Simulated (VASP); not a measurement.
# Cd3Pd (P4mm) in VASP: single point with PBEsol

Aim: the single point of Cd3Pd with PBEsol.

Program: VASP 6.6.1. These are calculated values, not measurements. Logs are shortened: lines on timing, memory, paths and dates and some standing lists are left out, and cuts for length are marked.

### 1 The cell of the first run

It takes space group P4mm (No. 99, tetragonal). Conventional cell: a = 4.208 Å, b = 4.208 Å, c = 4.208 Å, α = 90.00°, β = 90.00°, γ = 90.00°. Within 3.8 Å of Cd (site symmetry 2mm) lie 8 Cd at 2.87 to 3.08 Å and 4 Pd at 2.98 Å. Cd (site symmetry 4mm) has 8 Cd at 2.87 to 3.08 Å and 4 Pd at 2.98 Å within 3.8 Å. Pd (site symmetry 4mm) has 12 Cd at 2.98 Å within 3.9 Å.

### 2 Single point, PBEsol (one atom moved)

INCAR

```
ALGO = Normal
EDIFF = 1E-7
ENCUT = 520
GGA = PS
ISIF = 2
ISMEAR = 0
LASPH = T
LCHARG = T
LELF = T
LREAL = F
LVHAR = T
LWAVE = F
NBANDS = 31
NELM = 100
PREC = Accurate
SIGMA = 0.1
```

KPOINTS

```
k-points
0
Gamma
  10 10 10
```

POSCAR

```
Cd3Pd
1.0
    4.2084790200      0.0000000000      0.0000000000
    0.0000000000      4.2084790200      0.0000000000
    0.0000000000      0.0000000000      4.2084790200
Cd Pd
3 1
Direct
    0.0000000000      0.5000000000      0.5000000000
    0.5000000000      0.0000000000      0.5000000000
    0.5000000000      0.5000000000      0.0356423305
    0.0000000000      0.0000000000      0.0000000000
```

Potentials or basis: VASP PAW PBE potentials, release 64 (Cd, Pd).

Run with:

```
cat potpaw_PBE.64/Cd/POTCAR potpaw_PBE.64/Pd/POTCAR > POTCAR
mpirun -np 1 vasp_std > vasp.out
```

OUTCAR:

```text
EDIFF = 1E-7
   ENCUT = 520
   GGA = PS
   ISIF = 2
   ISMEAR = 0
   LASPH = T
   LREAL = F
   NELM = 100
   PREC = Accurate

 ion  position               nearest neighbor table
   1  0.000  0.500  0.500-   3 2.87   3 2.87   4 2.98   4 2.98   2 2.98   4 2.98   4 2.98   2 2.98
                             2 2.98   2 2.98   3 3.08   3 3.08
   2  0.500  0.000  0.500-   3 2.87   3 2.87   4 2.98   4 2.98   1 2.98   1 2.98   1 2.98   4 2.98
                             4 2.98   1 2.98   3 3.08   3 3.08
   3  0.500  0.500  0.036-   1 2.87   2 2.87   2 2.87   1 2.87   4 2.98   4 2.98   4 2.98   4 2.98
                             1 3.08   2 3.08   1 3.08   2 3.08
   4  0.000  0.000  0.000-   1 2.98   2 2.98   1 2.98   2 2.98   1 2.98   1 2.98   2 2.98   2 2.98
                             3 2.98   3 2.98   3 2.98   3 2.98

  LATTYP: Found a simple cubic cell.
 ALAT       =     4.2084790200

  Lattice vectors:

 A1 = (   4.2084790200,   0.0000000000,   0.0000000000)
 A2 = (   0.0000000000,   4.2084790200,   0.0000000000)
 A3 = (   0.0000000000,   0.0000000000,   4.2084790200)

Analysis of symmetry for initial positions (statically):
=====================================================================
 Subroutine PRICEL returns:
 Original cell was already a primitive cell.

 Routine SETGRP: Setting up the symmetry group for a
 simple cubic supercell.

 Subroutine GETGRP returns: Found  8 space group operations
 (whereof  8 operations were pure point group operations)
 out of a pool of 48 trial point group operations.

The static configuration has the point symmetry C_4v.

Analysis of symmetry for dynamics (positions and initial velocities):
=====================================================================
 Subroutine PRICEL returns:
 Original cell was already a primitive cell.

 Routine SETGRP: Setting up the symmetry group for a
 simple cubic supercell.

 Subroutine GETGRP returns: Found  8 space group operations
 (whereof  8 operations were pure point group operations)
 out of a pool of 48 trial point group operations.

The dynamic configuration has the point symmetry C_4v.

 Subroutine INISYM returns: Found  8 space group operations
 (whereof  8 operations are pure point group operations),
 and found     1 'primitive' translations

----------------------------------------------------------------------------------------
[... 90 lines left out ...]
   ICHARG =      2    charge: 1-file 2-atom 10-const
   ISPIN  =      1    spin polarized calculation?
   LNONCOLLINEAR =      F non collinear calculations
   LSORBIT =      F    spin-orbit coupling
   LASPH  =      T    aspherical Exc in radial PAW
   ENCUT  =  520.0 eV  38.22 Ry    6.18 a.u.   7.82  7.82  7.82*2*pi/ulx,y,z
   NELM   =    100;   NELMIN=  2; NELMDL= -5     # of ELM steps
   EDIFF  = 0.1E-06   stopping-criterion for ELM
   LREAL  =      F    real-space projection
   EDIFFG = 0.1E-05   stopping-criterion for IOM
   NSW    =      0    number of steps for IOM
   IBRION =     -1    ionic relax: 0-MD 1-quasi-New 2-CG
   NFREE  =      0    steps in history (QN), initial steepest desc. (CG)
   ISIF   =      2    stress and relaxation
   ISYM   =      2    0-nonsym 1-usesym 2-fastsym
   POTIM  = 0.5000    time-step for ionic-motion
   TEBEG  =    0.0;   TEEND  =   0.0 temperature during run
   PSTRESS=    0.0 pullay stress
   NELECT =      46.0000    total number of electrons
   NUPDOWN=      -1.0000    fix difference up-down
   EMIN   =  10.00;   EMAX   =-10.00  energy-range for DOS
   EFERMI =   0.00;   METHOD = LEGACY
   ISMEAR =     0;   SIGMA  =   0.10  broadening in eV -4-tet -1-fermi 0-gaus
   EFERMI_NEDOS =   21; number of points for ismear=-14 and -15
   IALGO  =     38    algorithm
   IMIX   =      4    mixing-type and parameters
     AMIX     =   0.40;   BMIX     =  1.00
     AMIX_MAG =   1.60;   BMIX_MAG =  1.00
  volume/ion in A,a.u.               =      18.63       125.75
  Fermi-wavevector in a.u.,A,eV,Ry     =   1.393806  2.633911 26.431966  1.942695
  Thomas-Fermi vector in A             =   2.517416
   LORBIT       =      0    0 simple, 1 ext, 2 COOP (PROOUT), +10 PAW based schemes
   GGA     = PS    functional components
   LHFCALC =     F    Hartree Fock is set to
   AEXX    =    0.0000 exact exchange contribution
   IVDW    =     0    specifies the selected vdW correction
   LEPSILON=     F    determine dielectric tensor
   LRPA    =     F    only Hartree local field effects (RPA)
 non-spin polarized calculation
 Gauss-broadening in eV      SIGMA  =   0.10
  energy-cutoff  :      520.00
  volume of cell :       74.54
 maximum number of plane-waves:      2024
 NGX is ok and might be reduce to    32
   NGX = 15   NGY = 15   NGZ = 15

 number of electron      46.0000037 magnetization

 Free energy of the ion-electron system (eV)
  ---------------------------------------------------
  ext. energy  EPLUGINS =         0.00000000
  ---------------------------------------------------
  free energy    TOTEN  =       -10.41603857 eV

  energy without entropy =      -10.41029412  energy(sigma->0) =      -10.41316635

 E-fermi :   4.4661     XC(G=0): -12.0057

 val. band max:        4.4360705619   @ k =   0.5000   0.3000   0.1000
 cond. band min:       4.4740392799   @ k =   0.1000   0.0000   0.0000
 fundamental gap:      0.0379687180
 Fermi energy:         4.4661371062

 k-point     1 :       0.0000    0.0000    0.0000
  band No.  band energies     occupation
      1      -5.6728      2.00000
      2      -5.3906      2.00000
      3      -5.3906      2.00000
      4      -5.3852      2.00000
      5      -5.0535      2.00000
      6      -5.0361      2.00000
[... 805 lines left out ...]
     30      11.4716      0.00000
     31      15.2591      0.00000

 [... further k-points ...]
[... 5 lines left out ...]
  --------------------------------------------------------------------------------------
  -------------------------------------------------------------------------------------
  Total       -0.9933811     -0.9933811     -1.0451456      0.0000000     -0.0000000      0.0000000
  in kB      -21.3526100    -21.3526100    -22.4652820      0.0000000     -0.0000000      0.0000000
  external PRESSURE =     -21.7235006 kB  Pullay stress =       0.0000000 kB

 VOLUME and BASIS-vectors are now :
 -----------------------------------------------------------------------------
  energy-cutoff  :      520.00
  volume of cell :       74.54
      direct lattice vectors                 reciprocal lattice vectors
     4.208479020  0.000000000  0.000000000     0.237615536  0.000000000  0.000000000
     0.000000000  4.208479020  0.000000000     0.000000000  0.237615536  0.000000000
     0.000000000  0.000000000  4.208479020     0.000000000  0.000000000  0.237615536

 POSITION                                       TOTAL-FORCE (eV/Angst)
 -----------------------------------------------------------------------------------
      0.00000      2.10424      2.10424         0.000000      0.000000      0.419065
      2.10424      0.00000      2.10424        -0.000000      0.000000      0.419065
      2.10424      2.10424      0.15000         0.000000     -0.000000     -0.791092
      0.00000      0.00000      0.00000         0.000000      0.000000     -0.047039
 -----------------------------------------------------------------------------------
    total drift:                                0.000000     -0.000000     -0.000413

  FREE ENERGIE OF THE ION-ELECTRON SYSTEM (eV)
  ---------------------------------------------------
  free  energy   TOTEN  =       -10.4160385708 eV

  energy  without entropy=      -10.4102941223  energy(sigma->0) =      -10.41316635
```

OSZICAR:

```text
N       E                     dE             d eps       ncg     rms          rms(c)
DAV:   1     0.369881880983E+03    0.36988E+03   -0.23987E+04  7812   0.150E+03
DAV:   2    -0.673678099686E+00   -0.37056E+03   -0.35332E+03  8267   0.398E+02
DAV:   3    -0.110625040239E+02   -0.10389E+02   -0.10343E+02  8918   0.780E+01
DAV:   4    -0.111122488215E+02   -0.49745E-01   -0.49724E-01  8533   0.480E+00
DAV:   5    -0.111129072994E+02   -0.65848E-03   -0.65847E-03  9163   0.597E-01    0.800E+00
DAV:   6    -0.105091240760E+02    0.60378E+00   -0.16304E+00  8783   0.140E+01    0.701E+00
DAV:   7    -0.104463686116E+02    0.62755E-01   -0.41560E-01  8225   0.409E+00    0.364E+00
DAV:   8    -0.104204519632E+02    0.25917E-01   -0.11248E-01  8610   0.233E+00    0.168E+00
DAV:   9    -0.104160816078E+02    0.43704E-02   -0.20566E-02  8477   0.136E+00    0.124E-01
DAV:  10    -0.104160349512E+02    0.46657E-04   -0.42800E-04  8911   0.136E-01    0.680E-02
DAV:  11    -0.104160397577E+02   -0.48066E-05   -0.87241E-05  8596   0.649E-02    0.139E-02
DAV:  12    -0.104160384467E+02    0.13110E-05   -0.52875E-06  8764   0.178E-02    0.679E-03
DAV:  13    -0.104160385944E+02   -0.14771E-06   -0.29705E-07  7681   0.415E-03    0.946E-04
DAV:  14    -0.104160385708E+02    0.23651E-07   -0.26121E-08  4690   0.136E-03
   1 F= -.10416039E+02 E0= -.10413166E+02  d E =-.574445E-02
```

stdout:

```text
POSCAR found type information on POSCAR CdPd
 POSCAR found :  2 types and       4 ions
 scaLAPACK will be used
 -----------------------------------------------------------------------------
|                                                                             |
|                                                                             |
|     You enforced a specific xc type in the INCAR file but a different       |
|     I HOPE YOU KNOW WHAT YOU ARE DOING!                                     |
|                                                                             |
 -----------------------------------------------------------------------------

 LDA part: xc-table for (Slater+PW92), standard interpolation
 POSCAR, INCAR and KPOINTS ok, starting setup
 FFT: planning ... GRIDC
 FFT: planning ... GRID_SOFT
 FFT: planning ... GRID
 WAVECAR not read
 entering main loop
```

It took 2.7 min on 1 thread of Intel Xeon Platinum 8259CL at 2.50GHz (Skylake/Cascade Lake), shared host; peak memory 0.36 GiB.

What came out:

- Free energy: -10.4160 eV
- Pressure: -2.2 GPa
- Largest force: 0.791 eV/Å
- Band gap on the k mesh: zero (bands 23 and 24 overlap by 5.00 eV)

Forces on the atoms (eV/Å):
```
Cd   0.000  0.000  0.419
Cd   0.000  0.000  0.419
Cd   0.000  0.000 -0.791
Pd   0.000  0.000 -0.047
```

Caveat: the cell differs from its parent crystal (one atom moved); the PAW data sets were made with another functional, which shifts forces and pressure a little.
